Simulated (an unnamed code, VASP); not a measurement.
# ZrSe2: VASP beside the unnamed code

One calculation is typed for both programs; each brings its own data sets and cutoff. How far apart do they land? The cell comes out of the VASP series on this material, whose earlier steps may have relaxed, scaled or displaced it; both programs get it as it stands.

Main program and level: unnamed code; plane waves, with VASP 6.6.1 beside it; band structure at HSE06.

### Step 1. The structure

Symmetry: P-3m1, No. 164, trigonal system. Conventional cell: a = 3.765 Å, b = 3.765 Å, c = 6.143 Å, α = 90.00°, β = 90.00°, γ = 120.00°. Nearest to Zr lie 6 Se at 2.70 Å. Se has 3 Zr at 2.70 Å nearest. Farther neighbours and most contacts between anions are not listed.

### Step 2. VASP: band structure, HSE06

Levels along a path test the potential and the projectors away from the mesh points.

Lines of VASP's logs that name or quote its potential files are left out.

Contents of INCAR:

```
SYSTEM = ZrSe2
PREC = Accurate
ENCUT = 400
EDIFF = 1E-06
NELM = 100
ISMEAR = 0
SIGMA = 0.05
LREAL = .FALSE.
ALGO = Normal
LHFCALC = .TRUE.
AEXX = 0.25
GGA = PE
HFSCREEN = 0.2
LASPH = .TRUE.
NBANDS = 18
PRECFOCK = Fast
LORBIT = 11
LWAVE = .FALSE.
LCHARG = .FALSE.
KPAR = 2
```

Contents of POSCAR:

```
ZrSe2
1.0
    3.7651855596      0.0000000000      0.0000000000
   -1.8825927798      3.2607463446      0.0000000000
    0.0000000000      0.0000000000      6.1426779831
Zr Se
1 2
Direct
    0.0000000000      0.0000000000      0.0000000000
    0.3333333333      0.6666666667      0.2594874620
    0.6666666667      0.3333333333      0.7405125380
```

Contents of KPOINTS:

```
Automatic mesh
0
Gamma
4 4 3
0 0 0
```

Contents of KPOINTS_OPT:

```
Line mode
6
Line-mode
Reciprocal
  0.00000000   0.00000000   0.00000000 GAMMA
  0.50000000   0.00000000   0.00000000 M

  0.50000000   0.00000000   0.00000000 M
  0.33333333   0.33333333   0.00000000 K

  0.33333333   0.33333333   0.00000000 K
  0.00000000   0.00000000   0.00000000 GAMMA

  0.00000000   0.00000000   0.00000000 GAMMA
  0.00000000   0.00000000   0.50000000 A

  0.00000000   0.00000000   0.50000000 A
  0.50000000   0.00000000   0.50000000 L

  0.50000000   0.00000000   0.50000000 L
  0.33333333   0.33333333   0.50000000 H

  0.33333333   0.33333333   0.50000000 H
  0.00000000   0.00000000   0.50000000 A

  0.50000000   0.00000000   0.50000000 L
  0.50000000   0.00000000   0.00000000 M

  0.33333333   0.33333333   0.00000000 K
  0.33333333   0.33333333   0.50000000 H
```

PAW data sets: Zr_sv and Se (PBE family, release 64).

Command:

```sh
> mpirun -np 2 vasp_std
```

Numbers of over 12 decimals in the logs are rounded to 6 here.

Log:

```text
[banner, memory and clock lines left out]
running    2 mpi-ranks, on    1 nodes
 distrk:  each k-point on    1 cores,    2 groups
 distr:  one band on    1 cores,    1 groups

 POSCAR found type information on POSCAR ZrSe
 POSCAR found :  2 types and       3 ions
 LDA part: xc-table for (Slater+PW92), standard interpolation
 found WAVECAR, reading the header
 POSCAR, INCAR and KPOINTS ok, starting setup
 FFT: planning ... GRIDC
 FFT: planning ... GRID_SOFT
 FFT: planning ... GRID
 reading WAVECAR
 the WAVECAR file was read successfully
 initial charge from wavefunction
 entering main loop
       N       E                     dE             d eps       ncg     rms          rms(c)
DAV:   1    -0.233441551513E+02   -0.23344E+02   -0.14292E+00   330   0.621E+00    0.278E+00
DAV:   2    -0.232998404159E+02    0.44315E-01   -0.11998E-01   330   0.252E+00    0.173E+00
DAV:   3    -0.233019439191E+02   -0.21035E-02   -0.49924E-02   386   0.112E+00    0.112E+00
DAV:   4    -0.233017586679E+02    0.18525E-03   -0.36178E-03   414   0.416E-01    0.645E-01
DAV:   5    -0.233012302877E+02    0.52838E-03   -0.22120E-03   358   0.256E-01    0.338E-01
DAV:   6    -0.233012738176E+02   -0.43530E-04   -0.33850E-04   376   0.987E-02    0.172E-01
DAV:   7    -0.233012395970E+02    0.34221E-04   -0.50044E-05   374   0.436E-02    0.989E-02
DAV:   8    -0.233012380995E+02    0.14975E-05   -0.17841E-05   400   0.252E-02    0.533E-02
DAV:   9    -0.233012373102E+02    0.78933E-06   -0.23741E-06   318   0.128E-02
   1 F= -.23301237E+02 E0= -.23301237E+02  d E =-.982253E-26
 Start KPOINTS_OPT (optional k-point list driver)
k-point batch [1-9\54]
       N       E                     dE             ncg
DAV:   1    -0.788991779421E+03   -0.53583E+04      324
DAV:   2    -0.232798231258E+04   -0.15390E+04      432
DAV:   3    -0.245205828120E+04   -0.12408E+03      512
DAV:   4    -0.245588146631E+04   -0.38232E+01      420
DAV:   5    -0.245601712221E+04   -0.13566E+00      500
DAV:   6    -0.245602200660E+04   -0.48844E-02      482
DAV:   7    -0.245602208921E+04   -0.82611E-04      514
DAV:   8    -0.245602209154E+04   -0.23297E-05      366
DAV:   9    -0.245602209162E+04   -0.77763E-07      360
[...]
k-point batch [46-54\54]
       N       E                     dE             ncg
DAV:   1    -0.966721289724E+03   -0.76175E+04      332
DAV:   2    -0.238467417360E+04   -0.14180E+04      390
DAV:   3    -0.249422584469E+04   -0.10955E+03      518
DAV:   4    -0.249807808032E+04   -0.38522E+01      432
DAV:   5    -0.249819135081E+04   -0.11327E+00      482
DAV:   6    -0.249819503678E+04   -0.36860E-02      482
DAV:   7    -0.249819510559E+04   -0.68804E-04      470
DAV:   8    -0.249819510662E+04   -0.10377E-05      356
DAV:   9    -0.249819510667E+04   -0.46042E-07      314
```

OUTCAR, selected parts (step 2):

```text
ion  position               nearest neighbor table
   1  0.000  0.000  0.000-   2 2.70   3 2.70   3 2.70   2 2.70   3 2.70   2 2.70
   2  0.333  0.667  0.259-   1 2.70   1 2.70   1 2.70
   3  0.667  0.333  0.741-   1 2.70   1 2.70   1 2.70

  LATTYP: Found a hexagonal cell.
 ALAT       =     3.7651855596
 C/A-ratio  =     1.6314409704

 Subroutine GETGRP returns: Found 12 space group operations
 (whereof 12 operations were pure point group operations)

The static configuration has the point symmetry D_3d.

 Found      9 irreducible k-points:

   k-points           NKPTS =      9   k-points in BZ     NKDIM =     48   number of bands    NBANDS=     18

   dimension x,y,z NGX =    28 NGY =   28 NGZ =   40
   dimension x,y,z NGXF=    56 NGYF=   56 NGZF=   80

   ENCUT  =  400.0 eV  29.40 Ry    5.42 a.u.   6.14  6.14 10.02*2*pi/ulx,y,z

   NELECT =      24.0000    total number of electrons

 k-points in reciprocal lattice and weights: Automatic mesh
   0.00000000  0.00000000  0.00000000       0.021
   0.25000000  0.00000000  0.00000000       0.125
   0.50000000  0.00000000  0.00000000       0.062
   0.25000000  0.25000000  0.00000000       0.125
   0.00000000  0.00000000  0.33333333       0.042
   0.25000000  0.00000000  0.33333333       0.125
   0.00000000  0.25000000  0.33333333       0.125
   0.50000000  0.00000000  0.33333333       0.125
   0.25000000  0.25000000  0.33333333       0.250

  exchange ACFDT corr.  =         0.00000000  see jH, gK, PRB 81, 115126

 average (electrostatic) potential at core
       1 -75.4361       2 -49.3416       3 -49.3416

 E-fermi :   4.5131

 k-point     1 :       0.0000    0.0000    0.0000
  band No.  band energies     occupation
    ...
      8       1.1601      2.00000
      9       1.1601      2.00000
     10       4.0806      2.00000
     11       4.0806      2.00000
     12       4.1510      2.00000
     13       5.9127      0.00000
     14       5.9127      0.00000
     15       6.3093      0.00000
     16       9.0500      0.00000
     17       9.0500      0.00000
    ...

 k-point     2 :       0.2500    0.0000    0.0000
  band No.  band energies     occupation
    ...
      8       0.5541      2.00000
      9       1.0724      2.00000
     10       1.3783      2.00000
     11       2.9175      2.00000
     12       3.2960      2.00000
     13       5.5765      0.00000
     14       7.0541      0.00000
     15       7.1765      0.00000
     16       9.1958      0.00000
     17       9.3028      0.00000
    ...

 k-point     3 :       0.5000    0.0000    0.0000
  band No.  band energies     occupation
    ...
      8       0.7360      2.00000
      9       1.0769      2.00000
     10       1.3464      2.00000
     11       1.5510      2.00000
     12       2.5462      2.00000
     13       5.1840      0.00000
     14       7.6164      0.00000
     15       8.0515      0.00000
     16       9.7246      0.00000
     17      10.0323      0.00000
    ...

  energy-cutoff  :      400.00
  volume of cell :       75.42
      direct lattice vectors                 reciprocal lattice vectors
     3.765185560  0.000000000  0.000000000     0.265591160  0.153339128  0.000000000
    -1.882592780  3.260746345  0.000000000     0.000000000  0.306678255  0.000000000
     0.000000000  0.000000000  6.142677983     0.000000000  0.000000000  0.162795446

 POSITION                                       TOTAL-FORCE (eV/Angst)
 -----------------------------------------------------------------------------------
      0.00000      0.00000      0.00000         0.000000      0.000000      0.000000
     -0.00000      2.17383      1.59395         0.000000      0.000000     -0.367165
      1.88259      1.08692      4.54873        -0.000000      0.000000      0.367165
 -----------------------------------------------------------------------------------
    total drift:                               -0.000000      0.000000     -0.000000

  FREE ENERGIE OF THE ION-ELECTRON SYSTEM (eV)
  ---------------------------------------------------
  free  energy   TOTEN  =       -23.3012373102 eV

  energy  without entropy=      -23.3012373102  energy(sigma->0) =      -23.30123731

 total charge
# of ion       s       p       d       tot
------------------------------------------
    1        2.165   6.019   1.341   9.525
    2        1.474   2.459   0.028   3.961
    3        1.474   2.459   0.028   3.961
--------------------------------------------------
tot          5.112  10.937   1.398  17.447

[... 3 further parts left out ...]
```

Spin-orbit coupling is off here; it would split degenerate levels.

(Continued in part 2 of 2.)

[Lines on the potential files, build, host, timing and source positions are cut from VASP's logs without a mark.]

[Logs are printed without paths, hosts, clocks, repeated set-up lines and the standing remarks that a program may print on its own settings, such as how far it seeks lower states.]

[Hosts, paths, dates, database ids (printed as entryN), source tags and the programs' standing remarks are cut or masked in the printed files.]
